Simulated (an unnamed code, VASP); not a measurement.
# Cross-check of YSi2Ni2 between VASP and the unnamed code, part 2 of 2

Aim: how closely do two programs agree when they are given the same cell, functional and k mesh?  The cell comes out of the VASP series on this material, whose earlier steps may have relaxed, scaled or displaced it; both programs get it as it stands.

VASP 6.6.1 and the unnamed code.

So far: Starting point; VASP: relaxation of cell and atoms, PBEsol.

## Step 3: unnamed code: relaxation of cell and atoms, PBEsol

Level of this step: the unnamed code beside VASP: Kohn-Sham DFT, plane waves, PBEsol (unnamed code).

The unnamed code runs on its default PAW (the set named soft_2) files.

The same cell, functional, mesh and smearing now go to the unnamed code, which takes its cutoff from its data sets.

input.yaml

```yaml
crystal:
  lattice:
    - [-1.9627919487, 1.9627919487, 4.7234243003]
    - [1.9627919487, -1.9627919487, 4.7234243003]
    - [1.9627919487, 1.9627919487, -4.7234243003]
  atoms:
    - { symbol: "Y", position: [0.0, 0.0, 0.0] }
    - { symbol: Ni, position: [0.25, 0.75, 0.5], spin: 1.0 }
    - { symbol: Ni, position: [0.75, 0.25, 0.5], spin: 1.0 }
    - { symbol: Si, position: [0.6273899107, 0.6273899107, 0.0] }
    - { symbol: Si, position: [0.3726100893, 0.3726100893, 0.0] }
hamiltonian:
  xc: pbesol
  pseudopotentials: { kind: paw }
magnetization:
  spin_polarized: true
kpoints:
  mp_grid: { grid: [10, 10, 10] }
scf:
  occupations: { method: methfessel_paxton, width: 0.15 }
relax:
  f_tol: 0.01
  max_steps: 60
  cell: { stress_tol: 0.05 }
output:
  forces: true
  stress: true
```

On the command line:

```bash
$ dft run input.yaml --threads 4 --pin off --max-ram 9216MiB --backend cpu --events-out ev --progress --plain --runs-dir out
```

Numbers of over 12 decimals in the logs are rounded to 6 here.

What it wrote:

```text
Engine: dft, x86_64-unknown-linux-gnu
Pseudopotentials: kind: paw
Pseudopotential: Y, paw, valence charge 11, recommended cutoff 420 eV (normal), Y.paw
Pseudopotential: Ni, paw, valence charge 18, recommended cutoff 420 eV (normal), Ni.paw
Pseudopotential: Si, paw, valence charge 4, recommended cutoff 420 eV (normal), Si.paw
Functional definition: PBEsol
  exchange = pbesol_x
  correlation = pbesol_c
Crystal: 5 atoms, lattice volume = 72.789 Å³
Basis set: ecut = 420 eV, 1435 PW (Γ), exchange–correlation on 80×80×80 points (8 copies of the dense FFT grid, shifted against one another)
Bands: 35, of which v1, the nominal top of the filled ones, is band 28 counted from 1 (27 counted from 0)
Symmetry: 16 space group operations
Space group: I4/mmm (ITA 139), of the structure as read, at distance tolerance 4.2e-5 Å
Magnetic group: BNS 139.531 (UNI 1191), of the structure as read, at distance tolerance 4.2e-5 Å
k-points: 102 of 1000
Non-local potential: Y, projectors of the file, l = 0: 3, l = 1: 2, l = 2: 2, l = 3: 1
Non-local potential: Ni, projectors of the file, l = 0: 3, l = 1: 2, l = 2: 3, l = 3: 1
Non-local potential: Si, projectors of the file, l = 0: 2, l = 1: 2, l = 2: 2
PAW form: soft (Blöchl's): semilocal exchange-correlation on the pseudo side does not see the compensation charge
PAW frozen core: Y, regenerated for the run's functional, and the local potential with it (the file was generated under x = pbe(κ = 0.804, μ = 0.219515), c = pbe(β = 0.066725))
PAW frozen core: Ni, regenerated for the run's functional, and the local potential with it (the file was generated under x = pbe(κ = 0.804, μ = 0.219515), c = pbe(β = 0.066725))
PAW frozen core: Si, regenerated for the run's functional, and the local potential with it (the file was generated under x = pbe(κ = 0.804, μ = 0.219515), c = pbe(β = 0.066725))
PAW one-centre angular grid: Y, 590 points (default); XC on 64 Gauss nodes
PAW one-centre angular grid: Ni, 590 points (default); XC on 64 Gauss nodes
PAW one-centre angular grid: Si, 110 points (default); XC on 64 Gauss nodes
Initial density: superposition of atomic densities (chi_scale 0.1, normalization cell, long waves kept (reshape's long-wave potential 0.00 eV rms))
Starting moments: Σ|m| = 2 μB on 2 of 5 sites
Initial wavefunctions: pseudopotential atomic-orbital guess
Functional: x = pbesol(κ = 0.804, μ = 0.123457), c = pbesol(β = 0.046)
SCF iter   1: F=—  HF=-16654.201036 eV  |F-HF|=—  |Δ(HF+E_count)|=         —  Δρ=8.96e-2 (↑8.96e-2 ↓7.97e-2)  dr2=1.52e1  dr2_m=1.26e-1  M=1.565 μB ∫|m|=1.794 μB  β_m=0.30  ethr=3.10e-3  ⟨swp⟩=5.5  Hψ=27328  notcnv=0
Mixer restart at iter 1: flushing history
preconditioner: auto → Kerker (q_TF=auto, 2.604 Å⁻¹)  [metal: Δε(μ)=0.001 eV  Ē_g=9.706 eV  σ=0.150 eV  W_gap=0.01  n_scr=22 (ndim 8)  ℏωp=26.5 eV  f_vac=0.000  D(μ)=2.00/eV (n_scr^D=10)]
spin=Collinear: Kerker preconditioning applied to the charge; magnetization (m = ρ↑ − ρ↓) channel mixes plain (no charge-response kernel on spin).
SCF iter   2: F=—  HF=-16649.096317 eV  |F-HF|=—  |Δ(HF+E_count)|=    5.10e0  Δρ=3.63e-2 (↑1.40e-2 ↓3.63e-2)  dr2=6.17e-1  dr2_m=1.76e-1  M=1.343 μB ∫|m|=1.484 μB  β_m=0.28  ethr=3.10e-3  ⟨swp⟩=3.1  Hψ=16469  notcnv=0  defer=370
SCF iter   3: F=—  HF=-16650.053759 eV  |F-HF|=—  |Δ(HF+E_count)|=   9.57e-1  Δρ=2.52e-2 (↑1.28e-2 ↓2.52e-2)  dr2=2.02e-1  dr2_m=1.76e-1  M=1.270 μB ∫|m|=1.400 μB  β_m=0.64  ethr=1.12e-3  ⟨swp⟩=2.0  Hψ=12468  notcnv=0  defer=377
SCF iter   4: F=—  HF=-16652.368512 eV  |F-HF|=—  |Δ(HF+E_count)|=         —  Δρ=7.16e-2 (↑1.69e-2 ↓7.16e-2)  dr2=2.02e0  dr2_m=1.27e0  M=0.244 μB ∫|m|=0.353 μB  β_m=0.64  ethr=3.67e-4  ⟨swp⟩=2.1  Hψ=13127  notcnv=0  defer=378
Mixer restart at iter 4: flushing history
SCF iter   5: F=—  HF=-16653.138994 eV  |F-HF|=—  |Δ(HF+E_count)|=   7.70e-1  Δρ=4.68e-2 (↑4.68e-2 ↓1.14e-2)  dr2=1.01e0  dr2_m=2.71e-1  M=0.170 μB ∫|m|=0.247 μB  β_m=0.63  ethr=3.67e-4  ⟨swp⟩=3.2  Hψ=17081  notcnv=0  defer=379
SCF iter   6: F=—  HF=-16652.936134 eV  |F-HF|=—  |Δ(HF+E_count)|=   2.03e-1  Δρ=4.68e-2 (↑1.71e-2 ↓4.68e-2)  dr2=2.22e0  dr2_m=1.54e-1  M=0.064 μB ∫|m|=0.121 μB  β_m=0.54  ethr=3.67e-4  ⟨swp⟩=2.6  Hψ=15992  notcnv=0  defer=390
SCF iter   7: F=—  HF=-16652.643457 eV  |F-HF|=—  |Δ(HF+E_count)|=   2.93e-1  Δρ=3.48e-3 (↑3.48e-3 ↓2.46e-3)  dr2=1.40e-2  dr2_m=2.25e-4  M=0.004 μB ∫|m|=0.021 μB  β_m=0.77  ethr=3.67e-4  ⟨swp⟩=2.4  Hψ=15493  notcnv=0  defer=376
SCF iter   8: F=—  HF=-16652.656149 eV  |F-HF|=—  |Δ(HF+E_count)|=   1.27e-2  Δρ=3.21e-3 (↑2.69e-3 ↓3.21e-3)  dr2=1.82e-2  dr2_m=5.27e-5  M=-0.002 μB ∫|m|=0.004 μB  β_m=0.77  ethr=2.54e-5  ⟨swp⟩=2.0  Hψ=10971  notcnv=0  defer=368
SCF iter   9: F=—  HF=-16652.657056 eV  |F-HF|=—  |Δ(HF+E_count)|=   9.06e-4  Δρ=7.69e-4 (↑7.69e-4 ↓3.93e-4)  dr2=6.81e-4  dr2_m=2.44e-5  M=0.002 μB ∫|m|=0.003 μB  β_m=0.74  ethr=2.54e-5  ⟨swp⟩=2.0  Hψ=9166  notcnv=0  defer=369
SCF iter  10: F=—  HF=-16652.656947 eV  |F-HF|=—  |Δ(HF+E_count)|=   1.08e-4  Δρ=7.55e-5 (↑7.02e-5 ↓7.55e-5)  dr2=7.89e-6  dr2_m=2.94e-7  M=0.000 μB ∫|m|=0.001 μB  β_m=0.87  ethr=1.24e-6  ⟨swp⟩=2.0  Hψ=9290  notcnv=0  defer=370
[...]
SCF iter  14: F=—  HF=-16652.639772 eV  |F-HF|=—  |Δ(HF+E_count)|=   6.50e-6  S|Δr|=    0.00e0  Δρ=1.77e-5 (↑1.77e-5 ↓1.45e-5)  dr2=4.04e-7  dr2_m=4.60e-9  M=0.000 μB ∫|m|=0.000 μB  β_m=0.75  ethr=1.43e-8  ⟨swp⟩=2.0  Hψ=9655  notcnv=0  defer=370
SCF iter  15: F=—  HF=-16652.639772 eV  |F-HF|=—  |Δ(HF+E_count)|=   2.63e-9  S|Δr|=    0.00e0  Δρ=7.28e-6 (↑7.28e-6 ↓5.19e-6)  dr2=7.93e-8  dr2_m=8.52e-10  M=0.000 μB ∫|m|=0.000 μB  β_m=0.82  ethr=1.82e-10  ⟨swp⟩=2.8  Hψ=26247  notcnv=0
SCF iter  16: F=—  HF=-16652.639772 eV  |F-HF|=—  |Δ(HF+E_count)|=   6.30e-9  S|Δr|=    0.00e0  Δρ=3.45e-6 (↑2.34e-6 ↓3.45e-6)  dr2=1.81e-8  dr2_m=2.22e-10  M=0.000 μB ∫|m|=0.000 μB  β_m=0.91  ethr=1.44e-10  ⟨swp⟩=3.1  Hψ=19268  notcnv=0
SCF iter  17: F=-16652.639772 eV  HF=-16652.639772 eV  |F-HF|=5.91e-9  |Δ(HF+E_count)|=  2.98e-10  S|Δr|=    0.00e0  Δρ=1.88e-6 (↑1.35e-6 ↓1.88e-6)  dr2=5.24e-9  dr2_m=4.90e-11  M=0.000 μB ∫|m|=0.000 μB  ethr=3.29e-11  ⟨swp⟩=2.9  Hψ=13872  notcnv=0
WARN: the starting moments were not kept: the SCF closed with an absolute magnetisation of 8.9e-6 μB, where they sum to 2 μB in size (2 sites). That is at most 0.1 of that sum. Measured as dr2_m measures the in/out step, that magnetisation stands 6.8e-11 eV from none, at or under the dr2_threshold of 1.0e-7 eV: it is no larger than a step whose dr2_m would equal this threshold. The system may hold no moment; this SCF [...]
SCF 1 converged in 17 iterations: F = -16652.639772 eV  dr2 = 5.24e-9
  greatest PAW one-centre occupation: 1.001 electrons in one spin orbital (limit 2), on the Ni atom at site 2 (counted from 0), in its partial waves of l = 1
relax step   1: F+E_penalty+E_count = -16652.63977192 eV  Δ(F+E_penalty+E_count) = +0.000e0 eV  max|allowed force component| = 1.736e-2 eV/Å  Δτ_max = 0.0000 Å  P = -0.088 GPa  Ω = 72.789 Å³  (17 SCF iters, dr2 threshold 1.00e-7 eV, accepted)
[...]
relax step   2: F+E_penalty+E_count = -16652.63985067 eV  Δ(F+E_penalty+E_count) = -7.875e-5 eV  max|allowed force component| = 9.302e-3 eV/Å  Δτ_max = 0.0002 Å  P = -0.029 GPa  Ω = 72.760 Å³  energy of the carried Pulay correction = +6.549e-6 eV  (7 SCF iters, dr2 threshold 7.44e-8 eV, accepted)
[...]
relax step   3: F+E_penalty+E_count = -16652.63986087 eV  Δ(F+E_penalty+E_count) = -1.020e-5 eV  max|allowed force component| = 1.513e-3 eV/Å  Δτ_max = 0.0002 Å  P = -0.006 GPa  Ω = 72.751 Å³  energy of the carried Pulay correction = +8.433e-6 eV  (5 SCF iters, dr2 threshold 7.00e-9 eV, accepted)
[...]
relax step   4: F+E_penalty+E_count = -16652.63985495 eV  Δ(F+E_penalty+E_count) = +5.914e-6 eV  max|allowed force component| = 1.498e-3 eV/Å  Δτ_max = 0.0000 Å  P = -0.006 GPa  Ω = 72.751 Å³  stress off target by 8.49e-3 GPa  SCF on the basis re-selected at this cell (its energy is not comparable with the rows above)  (6 SCF iters)
basis re-selected at this cell: Δ(F+E_penalty+E_count) = +5.914e-6 eV, ΔP = +0.000 GPa vs the last step (what re-selecting the basis moved, of the pressure what is left beyond the Pulay correction that the steps carried, after the strain that the cell walked since its last selection, with what the two solves' SCF thresholds leave and, on support functions, any second-order correction that the steps lacked; it is no m [...]
SCF converged after 6 iterations
Stability not checked: this state was not tested for a lower state beside it, because cold or Methfessel-Paxton smearing, or corrected tetrahedra, fill the levels in a way that the test cannot read (fill_not_monotonic; see scf.lower_state_search)
Magnetization: 0.0000 μB (27.5000 up, 27.5000 down)
Absolute magnetization: 0.0000 μB (∫|ρ↑−ρ↓|, with the PAW one-centre terms)
Spin contamination: 0.0000 ħ² per cell (⟨S²⟩ above its minimum at these occupations)
Per-site moments (μB) at R_I (Å): [(1.4211131432824343e-8, 1.247397), (1.1602160950419026e-7, 0.939820), (1.1602160942660774e-7, 0.939820), (1.5429986296819785e-9, 0.939820), (1.542998657848283e-9, 0.939820)]
Free energy (F): -16652.639855 eV
Harris-Foulkes:  -16652.639855 eV  (|F-HF|=3.64e-12)
Internal energy: -16652.638580 eV  (E = F + TS)
E sigma→0 (E₀):  -16652.639536 eV
Entropy (-TS):   -0.001275 eV (-0.255 meV/atom)
Fermi energy:    13.654135 eV
--- Per-component energies (eV) ---
  E_band       = -741.719653
  E_kinetic    = 964.259777
  E_local      = -10132.589966  (includes V_loc(G=0)·N_el)
  E_nonlocal   = 1374.877708
  E_hartree    = 4340.112709
  E_xc         = -456.597406
  E_vxc        = -519.153016  (∫ρ·V_xc dr)
  E_paw        = -6962.550776  (= ΣΔE_a)
  E_vpaw       = -1109.340754  (= ΣTr[D̂ρ^β])
  E_aug_tail   = 0.001030  (compensation charges beyond the density's cutoff)
  E_ewald      = -5780.758129
  E_core_change = 0.606472  (= ΣΔE_core)
  E_smearing   = -0.001275  (= −TS)
  E_closure    = -0.000000  (closes the sum)
  Σ components = -16652.639855   (vs F -16652.639855, Δ=0.00e0)
--- Forces (eV/Å), atoms counted from 1 ---
  atom   1  Y     -0.00000000    -0.00000000    -0.00000000
  atom   2  Ni     0.00000000     0.00000000     0.00000000
  atom   3  Ni    -0.00000000    -0.00000000     0.00000000
  atom   4  Si     0.00000000    -0.00000000     0.00149815
  atom   5  Si     0.00000000    -0.00000000    -0.00149815
  max |Σ_I F_I| component: 5.55e-17 eV/Å
--- Stress (GPa, compression-positive) ---
       -0.005025       0.000000       0.000000
        0.000000      -0.005025      -0.000000
        0.000000       0.000000      -0.008489
  P = ⅓ Tr σ = -0.0062 GPa (-0.062 kbar)
--- Relaxed structure (3 steps of the walk, 3 accepted, 1 SCFs on fresh bases) ---
  F+E_penalty+E_count = -16652.63985495 eV   max|allowed force component| = 1.498e-3 eV/Å   (the final SCF, on the basis selected at the relaxed cell)
  cell:  # Å, volume = 72.7514 Å³
    - [-1.961275, 1.961275, 4.728292]
    - [1.961275, -1.961275, 4.728292]
    - [1.961275, 1.961275, -4.728292]
  atoms:
    - { symbol: Y, position: [0, 0, 0] }
    - { symbol: Ni, position: [0.250000, 0.75, 0.500000] }
    - { symbol: Ni, position: [0.75, 0.250000, 0.500000] }
    - { symbol: Si, position: [0.627394, 0.627394, 0] }
    - { symbol: Si, position: [0.372606, 0.372606, 0] }
```

It took 35 s on 4 threads of Intel Xeon Platinum 8375C at 2.90GHz (Ice Lake), shared host; peak memory 0.83 GiB; 2.1 min of CPU time.

## Step 4: Comparison

Known differences besides the PAW data sets themselves: both relaxations stop at a tolerance, which leaves soft axes loose, and VASP keeps its plane-wave basis; the data sets hold 55 valence electrons in the unnamed code (default PAW (the set named soft_2) files) and 39 in VASP; the cutoff is 420 eV in the unnamed code and 450 eV in VASP; the unnamed code makes its cores anew for this functional, VASP keeps those of its PBE data sets; the unnamed code adds a Pulay correction to the stress that steers its cell, VASP none. Total energies have different zeros and are not compared.

The two programs side by side:

```csv
quantity,unnamed code,VASP,difference
volume (Å³),72.75,72.78,-0.04 %
"edge a after relaxation, in the typed setting (Å)",5.482,5.479,+0.06 %
```

The walks stopped with -0.01 GPa left in the unnamed code and 0.00 GPa in VASP; each walk ends within a tolerance, so the volume difference is uncertain by about these residues over the bulk modulus, most in soft cells.

## Step 5: Results

| Quantity | Value |
| --- | --- |
| difference in edge a after relaxation, in the typed setting (relaxation of cell and atoms, PBEsol) | 0.060 % |

In words: The difference in edge a after relaxation, in the typed setting is 0.060 % (relaxation of cell and atoms, PBEsol), within the 1.2 % picked in this series as the mark of a large difference, as far as the stopping tolerances let one tell. How closely two codes agree says nothing of how well the functional describes the real material.

[Lines on the potential files, build, host, timing and source positions are cut from VASP's logs without a mark.]

[Logs are printed without paths, hosts, clocks, repeated set-up lines and the standing remarks that a program may print on its own settings, such as how far it seeks lower states.]

[Hosts, paths, dates, database ids (printed as entryN), source tags and the programs' standing remarks are cut or masked in the printed files.]
